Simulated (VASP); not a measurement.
# SrTl (P4/mmm) in VASP: further runs, part 2 of 2

VASP 6.6.1. The steps go on from the part before.

**3. Single point, PBEsol (strain -0.025 along x and y, -0.050 along z)**

File INCAR:

```
ALGO     = Fast           # electronic algorithm
EDIFF    = 1E-6           # SCF threshold, eV
ENCUT    = 520            # plane-wave cutoff, eV
GGA      = PS             # functional
ISIF     = 2              # what is computed and relaxed
ISMEAR   = 0              # smearing method
LASPH    = True           # aspherical terms in the spheres
LCHARG   = False          # write CHGCAR
LREAL    = False          # projectors in reciprocal space
LWAVE    = False          # write WAVECAR
NBANDS   = 18             # bands
NELM     = 80             # most SCF steps
PREC     = Accurate       # precision mode
SIGMA    = 0.15           # smearing width, eV
```

File KPOINTS:

```
k-points
0
Gamma
  12 12 12
```

File POSCAR:

```
SrTl
1.0
    3.9312000000      0.0000000000      0.0000000000
    0.0000000000      3.9312000000      0.0000000000
    0.0000000000      0.0000000000      3.8304000000
Sr Tl
1 1
Direct
    0.0000000000      0.0000000000      0.0000000000
    0.5000000000      0.5000000000      0.5000000000
```

Potentials or basis: VASP PAW PBE potentials, release 64 (Sr_sv, Tl_d).

On the command line:

```sh
> cat potpaw_PBE.64/Sr_sv/POTCAR potpaw_PBE.64/Tl_d/POTCAR > POTCAR
> mpirun -np 1 vasp_std > vasp.out
```

OUTCAR:

```text
EDIFF = 1E-6
   ENCUT = 520
   GGA = PS
   ISIF = 2
   ISMEAR = 0
   LASPH = True
   LREAL = False
   NELM = 80
   PREC = Accurate

 ion  position               nearest neighbor table
   1  0.000  0.000  0.000-   2 3.38   2 3.38   2 3.38   2 3.38   2 3.38   2 3.38   2 3.38   2 3.38

   2  0.500  0.500  0.500-   1 3.38   1 3.38   1 3.38   1 3.38   1 3.38   1 3.38   1 3.38   1 3.38

  LATTYP: Found a simple tetragonal cell.
 ALAT       =     3.9312000000
 C/A-ratio  =     0.9743589744

[... 696 lines left out ...]

  FORCE on cell =-STRESS in cart. coord.  units (eV):
  Direction    XX          YY          ZZ          XY          YZ          ZX
  --------------------------------------------------------------------------------------
  -------------------------------------------------------------------------------------
  Total        1.2061331      1.2061331      1.4180083      0.0000000      0.0000000      0.0000000
  in kB       32.6446040     32.6446040     38.3791144      0.0000000      0.0000000      0.0000000
  external PRESSURE =      34.5561074 kB  Pullay stress =       0.0000000 kB

 VOLUME and BASIS-vectors are now :
 -----------------------------------------------------------------------------
  energy-cutoff  :      520.00
  volume of cell :       59.20
      direct lattice vectors                 reciprocal lattice vectors
     3.931200000  0.000000000  0.000000000     0.254375254  0.000000000  0.000000000
     0.000000000  3.931200000  0.000000000     0.000000000  0.254375254  0.000000000
     0.000000000  0.000000000  3.830400000     0.000000000  0.000000000  0.261069340

 POSITION                                       TOTAL-FORCE (eV/Angst)
 -----------------------------------------------------------------------------------
      0.00000      0.00000      0.00000         0.000000      0.000000      0.000000
      1.96560      1.96560      1.91520         0.000000      0.000000      0.000000
 -----------------------------------------------------------------------------------
    total drift:                                0.000000      0.000000      0.000000

  FREE ENERGIE OF THE ION-ELECTRON SYSTEM (eV)
  ---------------------------------------------------
  free  energy   TOTEN  =        -5.3564477413 eV

  energy  without entropy=       -5.3422030555  energy(sigma->0) =       -5.34932540
```

OSZICAR:

```text
N       E                     dE             d eps       ncg     rms          rms(c)
DAV:   1     0.110744031687E+03    0.11074E+03   -0.11967E+04  7056   0.119E+03
DAV:   2    -0.209467838592E+01   -0.11284E+03   -0.11090E+03  8194   0.259E+02
DAV:   3    -0.544041370179E+01   -0.33457E+01   -0.33246E+01 11088   0.353E+01
DAV:   4    -0.549437408122E+01   -0.53960E-01   -0.53881E-01  8906   0.368E+00
DAV:   5    -0.549528128065E+01   -0.90720E-03   -0.90669E-03  9456   0.433E-01    0.202E+01
RMM:   6    -0.537801840706E+01    0.11726E+00   -0.22500E-01  7389   0.307E+00    0.114E+01
RMM:   7    -0.535897826077E+01    0.19040E-01   -0.12808E-01  7868   0.282E+00    0.909E-01
RMM:   8    -0.535601997034E+01    0.29583E-02   -0.22767E-02  8741   0.973E-01    0.144E-01
RMM:   9    -0.535633191288E+01   -0.31194E-03   -0.28198E-03 10265   0.247E-01    0.101E-01
RMM:  10    -0.535642215754E+01   -0.90245E-04   -0.61112E-04 11535   0.975E-02    0.539E-02
RMM:  11    -0.535643765117E+01   -0.15494E-04   -0.15528E-04 10418   0.562E-02    0.477E-02
RMM:  12    -0.535644487408E+01   -0.72229E-05   -0.52149E-05 10486   0.286E-02    0.677E-03
RMM:  13    -0.535644677926E+01   -0.19052E-05   -0.15731E-05  9379   0.172E-02    0.562E-03
RMM:  14    -0.535644774132E+01   -0.96206E-06   -0.64345E-06  7906   0.103E-02
   1 F= -.53564477E+01 E0= -.53493254E+01  d E =-.142447E-01
```

stdout:

```text
POSCAR found type information on POSCAR SrTl
 POSCAR found :  2 types and       2 ions
 scaLAPACK will be used
 -----------------------------------------------------------------------------
|                                                                             |
|                                                                             |
|     You enforced a specific xc type in the INCAR file but a different       |
|     I HOPE YOU KNOW WHAT YOU ARE DOING!                                     |
|                                                                             |
 -----------------------------------------------------------------------------

 LDA part: xc-table for (Slater+PW92), standard interpolation
 POSCAR, INCAR and KPOINTS ok, starting setup
 FFT: planning ... GRIDC
 FFT: planning ... GRID_SOFT
 FFT: planning ... GRID
 WAVECAR not read
 entering main loop
WARNING in EDDRMM: call to ZHEGV failed, returncode =   6  3     15
```

Wall time 1.7 min (1 thread of Intel Xeon 6975P-C (Granite Rapids), shared host); peak memory 0.33 GiB.

What came out:

- Free energy: -5.3564 eV
- Pressure: 3.5 GPa

Caveat: the cell differs from its parent crystal (strain -0.025 along x and y, -0.050 along z); the PAW data sets were made with another functional, which shifts forces and pressure a little; spin-orbit coupling is left out, which moves the levels of the heavy elements.

**4. Single point, PBEsol (strain +0.000 along x and y, -0.050 along z)**

File INCAR:

```
SYSTEM = SrTl
PREC     = Accurate       ! precision mode
ENCUT    = 520            ! plane-wave cutoff, eV
EDIFF    = 1E-6           ! SCF threshold, eV
ISMEAR   = 0              ! smearing method
SIGMA    = 0.15           ! smearing width, eV
LREAL    = .False.        ! projectors in reciprocal space
LASPH    = .True.         ! aspherical terms in the spheres
NELM     = 80             ! most SCF steps
ALGO     = Fast           ! electronic algorithm
ISIF     = 2              ! what is computed and relaxed
LWAVE    = .False.        ! write WAVECAR
LCHARG   = .False.        ! write CHGCAR
GGA      = PS             ! functional
NBANDS   = 18             ! bands
```

File KPOINTS:

```
regular mesh
0
Gamma
  12 12 12
  0 0 0
```

File POSCAR:

```
SrTl
1.0
    4.0320000000      0.0000000000      0.0000000000
    0.0000000000      4.0320000000      0.0000000000
    0.0000000000      0.0000000000      3.8304000000
Sr Tl
1 1
Direct
    0.0000000000      0.0000000000      0.0000000000
    0.5000000000      0.5000000000      0.5000000000
```

On the command line:

```sh
> cat potpaw_PBE.64/Sr_sv/POTCAR potpaw_PBE.64/Tl_d/POTCAR > POTCAR
> mpirun -np 1 vasp_std > vasp.out
```

It took 82 s on 1 thread of Intel Xeon 6975P-C (Granite Rapids), shared host; peak memory 0.34 GiB.

Results (log left out):

```
Free energy : -5.3979 eV
Pressure    : 1.4 GPa
```

Stress tensor (GPa, compression positive):
```
1.04 0.00 0.00
0.00 1.04 0.00
0.00 0.00 2.08
```

Levels at points of the mesh, in eV from the Fermi level:
| k point | band 9 | band 10 | band 11 | band 12 | band 13 | band 14 | band 15 | band 16 |
| --- | --- | --- | --- | --- | --- | --- | --- | --- |
| (0.00, 0.00, 0.00) | -11.33 | -8.10 | 1.17 | 1.20 | 2.76 | 2.76 | 3.62 | 4.91 |
| (0.50, 0.00, 0.00) | -11.31 | -6.52 | -3.14 | 1.35 | 1.51 | 2.10 | 5.34 | 5.91 |
| (0.50, 0.50, 0.00) | -11.21 | -6.23 | -0.91 | -0.91 | 0.83 | 4.12 | 4.12 | 5.26 |
| (0.00, 0.00, 0.50) | -11.27 | -6.24 | -3.05 | 1.44 | 1.44 | 1.66 | 5.09 | 6.61 |
| (0.50, 0.00, 0.50) | -11.18 | -5.94 | -0.91 | -0.66 | 1.09 | 3.57 | 3.82 | 4.66 |
| (0.50, 0.50, 0.50) | -11.17 | -4.62 | -1.60 | -1.57 | -1.57 | 4.60 | 4.60 | 4.73 |

Caveat: the cell differs from its parent crystal (strain +0.000 along x and y, -0.050 along z); the PAW data sets were made with another functional, which shifts forces and pressure a little; spin-orbit coupling is left out, which moves the levels of the heavy elements.

**5. Single point, PBEsol (strain -0.025 along x and y, +0.000 along z)**

File INCAR:

```
SYSTEM = SrTl
ALGO = Fast
EDIFF = 1E-7
ENCUT = 520
GGA = PS
ISIF = 2
ISMEAR = 0
LASPH = .TRUE.
LCHARG = .FALSE.
LREAL = .FALSE.
LWAVE = .FALSE.
NBANDS = 18
NELM = 100
PREC = Accurate
SIGMA = 0.15
```

File KPOINTS:

```
k-points
0
G
  12 12 12
  0 0 0
```

File POSCAR:

```
SrTl
1.0
    3.9312000000      0.0000000000      0.0000000000
    0.0000000000      3.9312000000      0.0000000000
    0.0000000000      0.0000000000      4.0320000000
Sr Tl
1 1
Direct
    0.0000000000      0.0000000000      0.0000000000
    0.5000000000      0.5000000000      0.5000000000
```

On the command line:

```sh
> cat potpaw_PBE.64/Sr_sv/POTCAR potpaw_PBE.64/Tl_d/POTCAR > POTCAR
> mpirun -np 1 vasp_std > vasp.out
```

Run time: 1.9 min. Hardware: 1 thread of Intel Xeon 6975P-C (Granite Rapids), shared host; peak memory 0.34 GiB.

Results (log left out):

- Free energy: -5.4037 eV
- Pressure: 1.4 GPa

Stress tensor (GPa, compression positive):
```
1.49 0.00 0.00
0.00 1.49 0.00
0.00 0.00 1.10
```

Levels at points of the mesh, in eV from the Fermi level:
```tsv
k point	band 10	band 11	band 12	band 13	band 14	band 15
(0.00, 0.00, 0.00)	-8.10	1.18	1.22	2.75	3.17	3.17
(0.50, 0.00, 0.00)	-6.39	-3.10	1.40	1.58	1.76	5.20
(0.50, 0.50, 0.00)	-5.96	-0.79	-0.79	1.08	3.69	3.69
(0.00, 0.00, 0.50)	-6.52	-3.14	1.52	1.71	1.71	5.31
(0.50, 0.00, 0.50)	-6.10	-0.91	-0.79	0.96	3.84	3.95
(0.50, 0.50, 0.50)	-4.64	-1.59	-1.59	-1.58	4.59	4.65
```

Caveat: the cell differs from its parent crystal (strain -0.025 along x and y, +0.000 along z); the PAW data sets were made with another functional, which shifts forces and pressure a little; spin-orbit coupling is left out, which moves the levels of the heavy elements.

**6. Single point, PBEsol (strain +0.000 along x and y, -0.025 along z)**

File INCAR:

```
SYSTEM = SrTl
PREC     = Accurate       ! precision mode
ENCUT    = 520            ! plane-wave cutoff, eV
EDIFF    = 1E-7           ! SCF threshold, eV
ISMEAR   = 0              ! smearing method
SIGMA    = 0.15           ! smearing width, eV
LREAL    = .False.        ! projectors in reciprocal space
LASPH    = .True.         ! aspherical terms in the spheres
NELM     = 80             ! most SCF steps
ALGO     = Fast           ! electronic algorithm
ISIF     = 2              ! what is computed and relaxed
LWAVE    = .False.        ! write WAVECAR
LCHARG   = .False.        ! write CHGCAR
GGA      = PS             ! functional
NBANDS   = 18             ! bands
```

File KPOINTS:

```
Automatic mesh
0
Gamma
  12 12 12
  0 0 0
```

File POSCAR:

```
SrTl
1.0
    4.0320000000      0.0000000000      0.0000000000
    0.0000000000      4.0320000000      0.0000000000
    0.0000000000      0.0000000000      3.9312000000
Sr Tl
1 1
Direct
    0.0000000000      0.0000000000      0.0000000000
    0.5000000000      0.5000000000      0.5000000000
```

Potentials or basis: VASP PAW PBE potentials, release 64 (Sr_sv, Tl_d).

On the command line:

```sh
> cat potpaw_PBE.64/Sr_sv/POTCAR potpaw_PBE.64/Tl_d/POTCAR > POTCAR
> mpirun -np 1 vasp_std > vasp.out
```

Wall time 1.7 min (1 thread of Intel Xeon 6975P-C (Granite Rapids), shared host); peak memory 0.35 GiB.

Results (log left out):

```
Free energy : -5.4129 eV
Pressure    : 0.5 GPa
```

Stress tensor (GPa, compression positive):
```
0.33 0.00 0.00
0.00 0.33 0.00
0.00 0.00 0.80
```

Levels at points of the mesh, in eV from the Fermi level:
```
           k point  band 10  band 11  band 12  band 13  band 14  band 15
(0.00, 0.00, 0.00)    -8.01     1.20     1.22     2.82     2.82     3.23
(0.50, 0.00, 0.00)    -6.46    -3.07     1.48     1.55     1.84     5.20
(0.50, 0.50, 0.00)    -6.10    -0.87    -0.87     0.89     3.91     3.91
(0.00, 0.00, 0.50)    -6.32    -3.03     1.53     1.53     1.62     5.08
(0.50, 0.00, 0.50)    -5.97    -0.87    -0.76     1.01     3.65     3.76
(0.50, 0.50, 0.50)    -4.67    -1.53    -1.52    -1.52     4.47     4.47
```

Caveat: the cell differs from its parent crystal (strain +0.000 along x and y, -0.025 along z); the PAW data sets were made with another functional, which shifts forces and pressure a little; spin-orbit coupling is left out, which moves the levels of the heavy elements.

**7. The runs side by side**

| cell | further INCAR settings | gap on the mesh (eV) | pressure (GPa) |
| --- | --- | --- | --- |
| a = 3.830, b = 3.830, c = 4.032 Å, 2 atoms | ALGO = Fast; EDIFF = 1e-07; NBANDS = 18 | none | 3.5 |
| a = 3.931, b = 3.931, c = 3.830 Å, 2 atoms | ALGO = Fast; EDIFF = 1e-06; NBANDS = 18 | none | 3.5 |
| a = 4.032, b = 4.032, c = 3.830 Å, 2 atoms | ALGO = Fast; EDIFF = 1e-06; NBANDS = 18 | none | 1.4 |
| a = 3.931, b = 3.931, c = 4.032 Å, 2 atoms | ALGO = Fast; EDIFF = 1e-07; NBANDS = 18 | none | 1.4 |
| a = 4.032, b = 4.032, c = 3.931 Å, 2 atoms | ALGO = Fast; EDIFF = 1e-07; NBANDS = 18 | none | 0.5 |

Alike in all rows: task single point; level PBEsol; potentials or basis VASP PAW PBE potentials, release 64 (Sr_sv, Tl_d); no spin polarisation; k mesh 12 × 12 × 12; cutoff (eV) 520; smearing gaussian 0.15 eV.

Caveats: the PAW data sets were made with another functional, which shifts forces and pressure a little; spin-orbit coupling is left out, which moves the levels of the heavy elements.

Absolute energies hang on the potentials; compare differences alone.
